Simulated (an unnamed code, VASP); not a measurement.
# ZnS: VASP beside the unnamed code, part 2 of 2

Wanted: the spread between two codes on one cell, functional and k mesh. The cell is taken from a series of runs on this material, whose earlier steps may have relaxed, scaled, displaced or heated it; both programs get it as it stands.

VASP 6.6.1 and the unnamed code.

So far: The structure; VASP: zone-centre phonons, PBE.

### Step 3. The unnamed code: zone-centre phonons, PBE

Level of this step: the unnamed code beside VASP: Kohn-Sham DFT, plane waves, PBE (unnamed code).

The unnamed code runs on its PAW soft_1 files.

The same cell, functional and mesh now go to the unnamed code, which takes its cutoff from its data sets.

The input, input.yaml:

```yaml
crystal:
  lattice:
    - [0.0, 2.752482122, 2.6401759296]
    - [2.752482122, 0.0, 2.6401759296]
    - [2.752482122, 2.752482122, 0.0]
  atoms:
    - { symbol: S, position: [0.0, 0.0, 0.0] }
    - { symbol: Zn, position: [0.75, 0.75, 0.75] }
kpoints:
  mp_grid: { grid: [12, 12, 12] }
hamiltonian:
  xc: pbe
  pseudopotentials: { kind: paw, paw: { folder: soft_1 } }
scf:
  occupations: { method: fixed }
output:
  eigenvalues: true
phonons:
  method: dfpt
  dielectric: true
  rigid_motions: translations
```

Run with:

```
$ dft run input.yaml --threads 4 --pin off --max-ram 10240MiB --backend cpu --events-out ev --progress --plain --runs-dir out
```

Numbers of over 12 decimals in the logs are rounded to 6 here.

Output:

```text
Engine: dft, x86_64-unknown-linux-gnu
Pseudopotentials: kind: paw
Pseudopotential: S, paw, valence charge 6, recommended cutoff 420 eV (normal), soft_1/S.paw
Pseudopotential: Zn, paw, valence charge 12, recommended cutoff 420 eV (normal), soft_1/Zn.paw
Functional definition: PBE
  parameter kappa = 0.804
  parameter beta = 0.066725
  exchange = pbe_x(kappa = kappa, mu = beta*pi^2/3)
  correlation = pbe_c(beta = beta)
Crystal: 2 atoms, lattice volume = 40.005 Å³
Basis set: ecut = 420 eV, 789 PW (Γ), exchange–correlation on 54×54×54 points (8 copies of the dense FFT grid, shifted against one another)
Bands: 13, of which v1, the nominal top of the filled ones, is band 9 counted from 1 (8 counted from 0)
Symmetry: 8 space group operations
k-points: 868 of 1728 (irreducible under 1 space group operation, time reversal used)
Non-local potential: S, projectors of the file, l = 0: 2, l = 1: 2, l = 2: 1
Non-local potential: Zn, projectors of the file, l = 0: 2, l = 1: 2, l = 2: 3, l = 3: 1
PAW form: soft (Blöchl's): semilocal exchange-correlation on the pseudo side does not see the compensation charge
PAW one-centre angular grid: S, 110 points (default); XC on 64 Gauss nodes
PAW one-centre angular grid: Zn, 590 points (default); XC on 64 Gauss nodes
Initial density: superposition of atomic densities (chi_scale 0.1, normalization cell, long waves kept (reshape's long-wave potential 0.00 eV rms))
Initial wavefunctions: pseudopotential atomic-orbital guess
Functional: x = pbe(κ = 0.804, μ = 0.219515), c = pbe(β = 0.066725)
SCF iter   1: F=—  HF=-4222.823794 eV  |F-HF|=—  |Δ(HF+E_count)|=         —  Δρ=4.13e-2  dr2=4.12e-1  ethr=3.10e-3  ⟨swp⟩=5.1  Hψ=67513  notcnv=0  defer=1693
preconditioner: auto → none  [insulator: Δε(μ)=2.156 eV  Ē_g=12.486 eV  n_scr=14 (ndim 8)  ℏωp=24.9 eV  f_vac=0.000  ε∞_Penn≈5.0]
SCF iter   2: F=—  HF=-4222.741322 eV  |F-HF|=—  |Δ(HF+E_count)|=   8.25e-2  Δρ=1.43e-2  dr2=4.57e-2  ethr=2.29e-3  ⟨swp⟩=2.0  Hψ=26943  notcnv=0  defer=1690
SCF iter   3: F=—  HF=-4222.733349 eV  |F-HF|=—  |Δ(HF+E_count)|=   7.97e-3  Δρ=1.04e-2  dr2=2.11e-2  ethr=2.54e-4  ⟨swp⟩=2.0  Hψ=19974  notcnv=0  defer=1726
SCF iter   4: F=—  HF=-4222.730010 eV  |F-HF|=—  |Δ(HF+E_count)|=   3.34e-3  Δρ=2.42e-3  dr2=1.72e-3  ethr=1.17e-4  ⟨swp⟩=2.0  Hψ=26910  notcnv=0  defer=1734
SCF iter   5: F=—  HF=-4222.729939 eV  |F-HF|=—  |Δ(HF+E_count)|=   7.02e-5  Δρ=6.26e-4  dr2=8.88e-5  ethr=9.56e-6  ⟨swp⟩=2.2  Hψ=18875  notcnv=0  defer=1735
SCF iter   6: F=—  HF=-4222.729978 eV  |F-HF|=—  |Δ(HF+E_count)|=   3.83e-5  Δρ=9.45e-5  dr2=1.64e-6  ethr=4.94e-7  ⟨swp⟩=2.7  Hψ=19792  notcnv=0  defer=999
SCF iter   7: F=—  HF=-4222.729978 eV  |F-HF|=—  |Δ(HF+E_count)|=   4.44e-7  Δρ=1.17e-5  dr2=3.62e-8  ethr=9.13e-9  ⟨swp⟩=2.0  Hψ=17651  notcnv=0
SCF iter   8: F=—  HF=-4222.729978 eV  |F-HF|=—  |Δ(HF+E_count)|=   1.01e-8  Δρ=8.97e-7  dr2=2.90e-10  ethr=2.01e-10  ⟨swp⟩=2.0  Hψ=18323  notcnv=0
SCF iter   9: F=-4222.729978 eV  HF=-4222.729978 eV  |F-HF|=4.46e-11  |Δ(HF+E_count)|=  9.91e-11  Δρ=3.13e-7  dr2=1.69e-11  ethr=1.00e-12  ⟨swp⟩=9.1  Hψ=84492  notcnv=0
SCF 1 converged in 9 iterations: F = -4222.729978 eV  dr2 = 1.69e-11
  greatest PAW one-centre occupation: 0.984 electrons in one spin orbital (limit 2), on the Zn atom at site 1 (counted from 0), in its partial waves of l = 2
NSCF: frozen V_eff on 3 k-points
DFPT response loops at Γ: preconditioner auto → none (the input reference at scf.mixing.eps_inf says where Resta's filter doesn't serve); β = 0.50; Broyden in place of MSR1
── the response to a field inside a basis, on 12×12×12 k-points: an SCF that follows is theirs, and a resumed run solves both again ──
Bands: 10, of which v1, the nominal top of the filled ones, is band 9 counted from 1 (8 counted from 0)
k-points: 468 of 1728 (irreducible under 2 space group operations, time reversal used)
Initial density: handed on by an earlier stage of this run
Initial wavefunctions: pseudopotential atomic-orbital guess (no wavefunctions were taken with the density)
Eigensolver: Dense (468 Hₖ)
SCF iter   1: F=—  HF=-4222.730464 eV  |F-HF|=—  |Δ(HF+E_count)|=         —  Δρ=3.61e-4  dr2=1.89e-5  ethr=1.00e-1
preconditioner: auto → none  [insulator: Δε(μ)=2.140 eV  Ē_g=9.798 eV  n_scr=14 (ndim 8)  ℏωp=24.9 eV  f_vac=0.026  ε∞_Penn≈7.5]
SCF iter   2: F=—  HF=-4222.730460 eV  |F-HF|=—  |Δ(HF+E_count)|=   4.46e-6  Δρ=4.05e-4  dr2=2.82e-5  ethr=1.05e-7
SCF iter   3: F=—  HF=-4222.730475 eV  |F-HF|=—  |Δ(HF+E_count)|=   1.53e-5  Δρ=3.75e-4  dr2=3.31e-5  ethr=1.05e-7
SCF iter   4: F=-4222.730459 eV  HF=-4222.730459 eV  |F-HF|=1.74e-8  |Δ(HF+E_count)|=   1.63e-5  Δρ=1.69e-5  dr2=5.76e-8  ethr=1.05e-7
SCF 1 converged in 4 iterations: F = -4222.730459 eV  dr2 = 5.76e-8
  greatest PAW one-centre occupation: 0.983 electrons in one spin orbital (limit 2), on the Zn atom at site 1 (counted from 0), in its partial waves of l = 2
DFPT response loops at Γ: mixed as the last ones told, above
SCF converged after 9 iterations
Free energy (F): -4222.729978 eV
Harris-Foulkes:  -4222.729978 eV  (|F-HF|=4.46e-11)
Internal energy: -4222.729978 eV  (E = F + TS)
E sigma→0 (E₀):  -4222.729978 eV
Fermi energy:    5.678547 eV
--- Per-component energies (eV) ---
  E_band       = 2.412535
  E_kinetic    = 252.821875
  E_local      = -2275.934999  (includes V_loc(G=0)·N_el)
  E_nonlocal   = 854.837023
  E_hartree    = 867.128263
  E_xc         = -167.196583
  E_vxc        = -133.519135  (∫ρ·V_xc dr)
  E_paw        = -2506.521302  (= ΣΔE_a)
  E_vpaw       = -430.048279  (= ΣTr[D̂ρ^β])
  E_aug_tail   = -0.000257  (compensation charges beyond the density's cutoff)
  E_ewald      = -1247.863999
  E_smearing   = -0.000000  (= −TS)
  E_closure    = 0.000000  (closes the sum)
  Σ components = -4222.729978   (vs F -4222.729978, Δ=0.00e0)
--- Band table (eV; the first three rows and the last of 868) ---
  k-point 0: bands = [... 5 lower, -0.2046, 5.5449, 5.5449, 5.6785, 7.6302, 11.9816, 11.9816, 11.9833]
  k-point 1: bands = [... 5 lower, -0.2060, 4.9994, 5.4731, 5.5774, 8.0996, 11.8886, 12.0941, 12.1183]
  k-point 2: bands = [... 5 lower, -0.2085, 3.9220, 5.2876, 5.4140, 8.7467, 11.9083, 12.3397, 12.4321]
  k-point 867: bands = [... 5 lower, -0.0125, 0.3977, 4.6373, 4.8527, 8.8426, 12.3281, 12.7062, 14.4103]
--- Phonons (Γ-DFPT): 4 representative perturbations + reference, on 868 of 1728 k-points (Σ response iterations 12) ---
  k mesh reduced under 1 symmetry operation, with k and −k counted as one. Each operation leaves every solved perturbation unchanged. A smaller set is not considered because the run solves the response to a homogeneous field
  ASR residual: 2.600e-4 → 0.000e0 eV/Å²; symmetrization residual: 9.344e-6 eV/Å²
  ASR residual per site (eV/Å²): 4.87e-5 2.60e-4
  Γ frequencies (cm⁻¹): 0.00 0.00 0.00 260.37 264.73 264.73
  ε∞ (high-frequency dielectric tensor):
        5.996541    -0.000000    -0.000000
       -0.000000     5.996541     0.000000
       -0.000000     0.000000     5.835396
  ε⁰ (static dielectric tensor: ions relaxed, cell fixed):
        9.412859    -0.000000    -0.000000
       -0.000000     9.412859    -0.000000
       -0.000000    -0.000000     9.001922
  ε⁰ − ε∞ (ionic part):
        3.416319    -0.000000    -0.000000
       -0.000000     3.416319    -0.000000
       -0.000000    -0.000000     3.166525
  softest optical mode at Γ: 260.37 cm⁻¹; the repairs (sum rule, projections) moved no ω² at Γ by more than (1.25 cm⁻¹)²
  Born effective charges Z* (e; rows j = field, columns β = displacement):
    site 0:
        -2.04629    0.00000   -0.00000
         0.00000   -2.04629   -0.00000
         0.00000   -0.00000   -1.93760
    site 1:
         2.04629    0.00000    0.00000
         0.00000    2.04629    0.00000
        -0.00000    0.00000    1.93760
  Z* charge neutrality: 4.020e-4 e pre-enforcement
  solved inside a basis spanned on kpoints, on 12×12×12 k-points, its susceptibility summed on 16×16×16: ε∞ is read to err by 1.5e-2, Z* by 1.3e-2 e (field_mesh: kpoints solves on kpoints); Z* is corrected for what the basis lacks
  optical modes at Γ without the LO–TO term, one row a degenerate level:
      ω (cm⁻¹)  modes    IR ((D/Å)²/amu)
        260.37      1             4.0264
        264.73      2             8.9816
  optical modes at Γ + LO–TO along q̂ = [1.0000, 0.0000, 0.0000]:
      ω (cm⁻¹)  modes    IR ((D/Å)²/amu)
        260.37      1             4.0264
        264.73      1             4.4908
        331.68      1             4.4908
  optical modes at Γ + LO–TO along q̂ = [0.0000, 1.0000, 0.0000]:
      ω (cm⁻¹)  modes    IR ((D/Å)²/amu)
        260.37      1             4.0264
        264.73      1             4.4908
        331.68      1             4.4908
  optical modes at Γ + LO–TO along q̂ = [0.0000, 0.0000, 1.0000]:
      ω (cm⁻¹)  modes    IR ((D/Å)²/amu)
        264.73      2             8.9816
        323.39      1             4.0264
```

Run time: 2.1 min. Hardware: 4 threads of Intel Xeon Platinum 8259CL at 2.50GHz (Skylake/Cascade Lake), shared host; peak memory 1.9 GiB.

### Step 4. Differences

Known differences besides the potentials themselves: fixed occupations in the unnamed code, narrow Gaussian smearing in VASP; VASP's response is taken on the typed mesh, the unnamed code refines its own for the field response alone; the cutoff is 420 eV in the unnamed code and 500 eV in VASP. Total energies have different zeros and are not compared.

Compared:

```
                                     quantity  unnamed  VASP  difference
                                        ε∞ xx    6.00   5.99     +0.17 %
                                        ε∞ yy    6.00   5.99     +0.17 %
                                        ε∞ zz    5.84   5.83     +0.08 %
 Born charge of S1 (mean of the diagonal) (e)   -2.01  -2.03       +0.02
Born charge of Zn2 (mean of the diagonal) (e)    2.01   2.03       -0.02
                        optical mode 1 (cm⁻¹)   260.4  261.6     -0.48 %
                   optical mode 2 to 3 (cm⁻¹)   264.7  266.1     -0.50 %
```

Modes are paired by rising frequency, not by their patterns, so a pair may set unlike modes beside each other; they are those without the splitting of longitudinal modes.

### Step 5. Results

| Item | Value |
| --- | --- |
| r.m.s. difference of the optical zone-centre modes, each program's sorted by frequency (zone-centre phonons, PBE) | 1.3 cm⁻¹ |

In words: The r.m.s. difference of the optical zone-centre modes, each program's sorted by frequency is 1.3 cm⁻¹ (zone-centre phonons, PBE). How closely two codes agree says nothing of how well the functional describes the real material.

[Lines on the potential files, build, host, timing and source positions are cut from VASP's logs without a mark.]

[Logs are printed without paths, hosts, clocks, repeated set-up lines and the standing remarks that a program may print on its own settings, such as how far it seeks lower states.]

[Hosts, paths, dates, database ids (printed as entryN), source tags and the programs' standing remarks are cut or masked in the printed files.]

[VASP runs that did not converge can be left out without a line of their own.]
